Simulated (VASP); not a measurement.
# W2SeS3 in VASP: single point with PBEsol

Aim: the single point of W2SeS3 with PBEsol.

Everything below comes from runs of VASP 6.6.1. Logs are shortened: lines on timing, memory, paths and dates and some standing lists are left out, and cuts for length are marked.

### 1 The cell of the first run

The cell holds a slab with vacuum, 12 atoms: a = 3.175 Å, b = 3.175 Å, c = 34.208 Å, α = 90.00°, β = 90.00°, γ = 120.00°.

### 2 Single point, PBEsol

Contents of INCAR:

```
SYSTEM = W2SeS3
ALGO = Normal
EDIFF = 1E-6
ENCUT = 500
GGA = PS
GGA_COMPAT = .False.
ISIF = 2
ISMEAR = -1
LASPH = .True.
LCHARG = .False.
LREAL = .False.
LWAVE = .False.
NBANDS = 64
NELM = 120
PREC = Accurate
SIGMA = 0.03
```

Contents of KPOINTS:

```
k-points
0
Gamma
  9 9 1
  0 0 0
```

Contents of POSCAR:

```
W2SeS3
1.0
    3.1754169262      0.0000000000      0.0000000000
   -1.5877084631      2.7499917257      0.0000000000
    0.0000000000      0.0000000000     34.2075065768
W Se S
4 2 6
Direct
    0.6666666667      0.3333333333      0.0971668105
    0.6666666667      0.3333333333      0.4668391559
    0.0000000000      0.0000000000      0.2820216428
    0.0000000000      0.0000000000      0.6568888495
    0.6666666667      0.3333333333      0.7068709334
    0.6666666667      0.3333333333      0.6068514552
    0.6666666667      0.3333333333      0.3275349736
    0.0000000000      0.0000000000      0.0516836300
    0.0000000000      0.0000000000      0.4213302919
    0.0000000000      0.0000000000      0.1426833863
    0.0000000000      0.0000000000      0.5123703241
    0.6666666667      0.3333333333      0.2365085468
```

Potentials or basis: VASP PAW PBE potentials, release 64 (W_sv, Se, S).

Started as:

```sh
$ cat potpaw_PBE.64/W_sv/POTCAR potpaw_PBE.64/Se/POTCAR potpaw_PBE.64/S/POTCAR > POTCAR
$ mpirun -np 1 vasp_std > vasp.out
```

OUTCAR:

```text
SYSTEM = W2SeS3
   EDIFF = 1E-6
   ENCUT = 500
   GGA = PS
   ISIF = 2
   ISMEAR = -1
   LASPH = .True.
   LREAL = .False.
   NELM = 120
   PREC = Accurate

 ion  position               nearest neighbor table
   1  0.667  0.333  0.097-   8 2.40   8 2.40   8 2.40  10 2.41  10 2.41  10 2.41
   2  0.667  0.333  0.467-   9 2.41   9 2.41   9 2.41  11 2.41  11 2.41  11 2.41
   3  0.000  0.000  0.282-  12 2.41  12 2.41  12 2.41   7 2.41   7 2.41   7 2.41
   4  0.000  0.000  0.657-   5 2.51   5 2.51   5 2.51   6 2.51   6 2.51   6 2.51
   5  0.667  0.333  0.707-   4 2.51   4 2.51   4 2.51
   6  0.667  0.333  0.607-   4 2.51   4 2.51   4 2.51
   7  0.667  0.333  0.328-   3 2.41   3 2.41   3 2.41
   8  0.000  0.000  0.052-   1 2.40   1 2.40   1 2.40
   9  0.000  0.000  0.421-   2 2.41   2 2.41   2 2.41
  10  0.000  0.000  0.143-   1 2.41   1 2.41   1 2.41
  11  0.000  0.000  0.512-   2 2.41   2 2.41   2 2.41
  12  0.667  0.333  0.237-   3 2.41   3 2.41   3 2.41

  LATTYP: Found a hexagonal cell.
 ALAT       =     3.1754169262
 C/A-ratio  =    10.7726032114

  Lattice vectors:

 A1 = (   3.1754169262,   0.0000000000,   0.0000000000)
 A2 = (  -1.5877084631,   2.7499917257,   0.0000000000)
 A3 = (   0.0000000000,   0.0000000000,  34.2075065768)

Analysis of symmetry for initial positions (statically):
=====================================================================
 Subroutine PRICEL returns:
 Original cell was already a primitive cell.

 Routine SETGRP: Setting up the symmetry group for a
 hexagonal supercell.

 Subroutine GETGRP returns: Found  6 space group operations
 (whereof  6 operations were pure point group operations)
 out of a pool of 24 trial point group operations.

The static configuration has the point symmetry C_3v.

Analysis of symmetry for dynamics (positions and initial velocities):
=====================================================================
 Subroutine PRICEL returns:
 Original cell was already a primitive cell.

 Routine SETGRP: Setting up the symmetry group for a
 hexagonal supercell.

 Subroutine GETGRP returns: Found  6 space group operations
 (whereof  6 operations were pure point group operations)
 out of a pool of 24 trial point group operations.

The dynamic configuration has the point symmetry C_3v.

 Subroutine INISYM returns: Found  6 space group operations
 (whereof  6 operations are pure point group operations),
 and found     1 'primitive' translations

----------------------------------------------------------------------------------------

                                     Primitive cell

  volume of cell :     298.7126

  direct lattice vectors                    reciprocal lattice vectors
     3.175416926  0.000000000  0.000000000     0.314919276  0.181818729  0.000000000
    -1.587708463  2.749991726  0.000000000     0.000000000  0.363637458  0.000000000
     0.000000000  0.000000000 34.207506577     0.000000000  0.000000000  0.029233350

  length of vectors
     3.175416926  3.175416926 34.207506577     0.363637458  0.363637458  0.029233350

  position of ions in fractional coordinates (direct lattice)
     0.666666667  0.333333333  0.097166810
     0.666666667  0.333333333  0.466839156
     0.000000000  0.000000000  0.282021643
     0.000000000  0.000000000  0.656888849
     0.666666667  0.333333333  0.706870933
     0.666666667  0.333333333  0.606851455
     0.666666667  0.333333333  0.327534974
     0.000000000  0.000000000  0.051683630
     0.000000000  0.000000000  0.421330292
     0.000000000  0.000000000  0.142683386
     0.000000000  0.000000000  0.512370324
     0.666666667  0.333333333  0.236508547

  ion indices of the primitive-cell ions
   primitive index   ion index
                 1           1
                 2           2
                 3           3
                 4           4
                 5           5
                 6           6
                 7           7
                 8           8
                 9           9
                10          10
                11          11
                12          12

----------------------------------------------------------------------------------------

 KPOINTS: k-points

Automatic generation of k-mesh.
 Grid dimensions read from file:
 generate k-points for:    9    9    1

 Generating k-lattice:

  Cartesian coordinates                     Fractional coordinates (reciprocal lattice)
     0.034991031  0.020202081  0.000000000     0.111111111  0.000000000  0.000000000
     0.000000000  0.040404162  0.000000000     0.000000000  0.111111111  0.000000000
     0.000000000  0.000000000  0.029233350     0.000000000  0.000000000  1.000000000

  Length of vectors
     0.040404162  0.040404162  0.029233350

  Shift w.r.t. Gamma in fractional coordinates (k-lattice)
     0.000000000  0.000000000  0.000000000

 Subroutine IBZKPT returns following result:
 ===========================================

 Found     12 irreducible k-points:

 Following reciprocal coordinates:
            Coordinates               Weight
  0.000000  0.000000  0.000000      1.000000
  0.111111  0.000000  0.000000      6.000000
  0.222222  0.000000  0.000000      6.000000
  0.333333  0.000000  0.000000      6.000000
  0.444444  0.000000  0.000000      6.000000
  0.111111  0.111111  0.000000      6.000000
  0.222222  0.111111  0.000000     12.000000
  0.333333  0.111111  0.000000     12.000000
  0.444444  0.111111  0.000000      6.000000
  0.222222  0.222222  0.000000      6.000000
  0.333333  0.222222  0.000000     12.000000
  0.333333  0.333333  0.000000      2.000000
   k-points           NKPTS =     12   k-points in BZ     NKDIM =     12   number of bands    NBANDS=     64
   number of dos      NEDOS =    301   number of ions     NIONS =     12
   total plane-waves  NPLWV = 144000
   dimension x,y,z NGX =    24 NGY =   24 NGZ =  250
   dimension x,y,z NGXF=    48 NGYF=   48 NGZF=  500
   ions per type =               4   2   6
   NGX,Y,Z   is equivalent  to a cutoff of  12.56, 12.56, 12.15 a.u.
   NGXF,Y,Z  is equivalent  to a cutoff of  25.13, 25.13, 24.30 a.u.
 SYSTEM =  W2SeS3
   PREC   = accura    normal or accurate (medium, high low for compatibility)
   ISTART =      0    job   : 0-new  1-cont  2-samecut
   ICHARG =      2    charge: 1-file 2-atom 10-const
   ISPIN  =      1    spin polarized calculation?
   LNONCOLLINEAR =      F non collinear calculations
   LSORBIT =      F    spin-orbit coupling
   LASPH  =      T    aspherical Exc in radial PAW
   ENCUT  =  500.0 eV  36.75 Ry    6.06 a.u.   5.79  5.79 62.37*2*pi/ulx,y,z
   NELM   =    120;   NELMIN=  2; NELMDL= -5     # of ELM steps
   EDIFF  = 0.1E-05   stopping-criterion for ELM
   LREAL  =      F    real-space projection
   EDIFFG = 0.1E-04   stopping-criterion for IOM
   NSW    =      0    number of steps for IOM
   IBRION =     -1    ionic relax: 0-MD 1-quasi-New 2-CG
   NFREE  =      0    steps in history (QN), initial steepest desc. (CG)
   ISIF   =      2    stress and relaxation
   ISYM   =      2    0-nonsym 1-usesym 2-fastsym
   POTIM  = 0.5000    time-step for ionic-motion
   TEBEG  =    0.0;   TEEND  =   0.0 temperature during run
   PSTRESS=    0.0 pullay stress
   NELECT =     104.0000    total number of electrons
   NUPDOWN=      -1.0000    fix difference up-down
   EMIN   =  10.00;   EMAX   =-10.00  energy-range for DOS
   EFERMI =   0.00;   METHOD = LEGACY
   ISMEAR =    -1;   SIGMA  =   0.03  broadening in eV -4-tet -1-fermi 0-gaus
   EFERMI_NEDOS =   21; number of points for ismear=-14 and -15
   IALGO  =     38    algorithm
   IMIX   =      4    mixing-type and parameters
     AMIX     =   0.40;   BMIX     =  1.00
     AMIX_MAG =   1.60;   BMIX_MAG =  1.00
  volume/ion in A,a.u.               =      24.89       167.98
  Fermi-wavevector in a.u.,A,eV,Ry     =   1.151688  2.176374 18.046560  1.326385
  Thomas-Fermi vector in A             =   2.288344
   LORBIT       =      0    0 simple, 1 ext, 2 COOP (PROOUT), +10 PAW based schemes
   GGA     = PS    functional components
   LHFCALC =     F    Hartree Fock is set to
   AEXX    =    0.0000 exact exchange contribution
   IVDW    =     0    specifies the selected vdW correction
   LEPSILON=     F    determine dielectric tensor
   LRPA    =     F    only Hartree local field effects (RPA)
 non-spin polarized calculation
  energy-cutoff  :      500.00
  volume of cell :      298.71
 maximum number of plane-waves:      7620
 NGX is ok and might be reduce to    24
   NGX = 11   NGY = 11   NGZ =125

 number of electron     103.9999993 magnetization

 Free energy of the ion-electron system (eV)
  ---------------------------------------------------
  ext. energy  EPLUGINS =         0.00000000
  ---------------------------------------------------
  free energy    TOTEN  =       -98.96039784 eV

  energy without entropy =      -98.96039784  energy(sigma->0) =      -98.96039784

 E-fermi :   4.3543     XC(G=0):  -8.4583

 val. band max:        3.7940649053   @ k =   0.3333   0.3333   0.0000
 cond. band min:       4.9463268268   @ k =   0.3333   0.3333   0.0000
 fundamental gap:      1.1522619214
 Fermi energy:         4.3543382552

 k-point     1 :       0.0000    0.0000    0.0000
  band No.  band energies     occupation
      1     -70.7922      2.00000
      2     -70.7876      2.00000
      3     -70.7829      2.00000
      4     -70.0266      2.00000
      5     -35.0473      2.00000
      6     -35.0426      2.00000
[... 56 lines left out ...]
     63       6.3144      0.00000
     64       6.3144      0.00000

 k-point     2 :       0.1111    0.0000    0.0000
  band No.  band energies     occupation
      1     -70.7901      2.00000
      2     -70.7855      2.00000
      3     -70.7808      2.00000
      4     -70.0245      2.00000
      5     -35.0398      2.00000
      6     -35.0352      2.00000
[... 726 lines left out ...]
     63       7.2361      0.00000
     64       7.4939      0.00000

------------------------ aborting loop because EDIFF is reached ----------------------------------------

  FORCE on cell =-STRESS in cart. coord.  units (eV):
  Direction    XX          YY          ZZ          XY          YZ          ZX
  --------------------------------------------------------------------------------------
  -------------------------------------------------------------------------------------
  Total        0.2679967      0.2679967      0.3675843     -0.0000000      0.0000000      0.0000000
  in kB        1.4374291      1.4374291      1.9715779     -0.0000000      0.0000000      0.0000000
  external PRESSURE =       1.6154787 kB  Pullay stress =       0.0000000 kB

 VOLUME and BASIS-vectors are now :
 -----------------------------------------------------------------------------
  energy-cutoff  :      500.00
  volume of cell :      298.71
      direct lattice vectors                 reciprocal lattice vectors
     3.175416926  0.000000000  0.000000000     0.314919276  0.181818729  0.000000000
    -1.587708463  2.749991726  0.000000000     0.000000000  0.363637458  0.000000000
     0.000000000  0.000000000 34.207506577     0.000000000  0.000000000  0.029233350

 POSITION                                       TOTAL-FORCE (eV/Angst)
 -----------------------------------------------------------------------------------
      1.58771      0.91666      3.32383        -0.000000      0.000000     -0.001319
      1.58771      0.91666     15.96940         0.000000     -0.000000      0.001531
      0.00000      0.00000      9.64726         0.000000      0.000000     -0.000529
      0.00000      0.00000     22.47053        -0.000000      0.000000      0.000046
      1.58771      0.91666     24.18029         0.000000      0.000000      0.068631
      1.58771      0.91666     20.75888         0.000000      0.000000     -0.067833
      1.58771      0.91666     11.20415         0.000000     -0.000000      0.022535
      0.00000      0.00000      1.76797        -0.000000      0.000000     -0.024175
      0.00000      0.00000     14.41266        -0.000000      0.000000     -0.023899
      0.00000      0.00000      4.88084         0.000000      0.000000      0.024082
      0.00000      0.00000     17.52691         0.000000      0.000000      0.023604
      1.58771      0.91666      8.09037         0.000000     -0.000000     -0.022676
 -----------------------------------------------------------------------------------
    total drift:                               -0.000001      0.000001     -0.000375

  FREE ENERGIE OF THE ION-ELECTRON SYSTEM (eV)
  ---------------------------------------------------
  free  energy   TOTEN  =       -98.9603978393 eV

  energy  without entropy=      -98.9603978387  energy(sigma->0) =      -98.96039784
```

It took 4.4 min on 1 thread of Oxide Virtual Turin-like, shared host; peak memory 0.45 GiB.

What came out:

| Property | Result |
| --- | --- |
| Free energy | -98.9604 eV |
| Largest force | 0.069 eV/Å |
| Band gap on the k mesh | 1.15 eV |

Forces on the atoms (eV/Å):
```
W    0.000  0.000 -0.001
W    0.000  0.000  0.002
W    0.000  0.000 -0.001
W    0.000  0.000  0.000
Se   0.000  0.000  0.069
Se   0.000  0.000 -0.068
S    0.000  0.000  0.023
S    0.000  0.000 -0.024
S    0.000  0.000 -0.024
S    0.000  0.000  0.024
S    0.000  0.000  0.024
S    0.000  0.000 -0.023
```

Caveat: there is no dipole correction, which matters where the two faces differ; the PAW data sets were made with another functional, which shifts forces and pressure a little; spin-orbit coupling is left out, which moves the levels of the heavy elements.
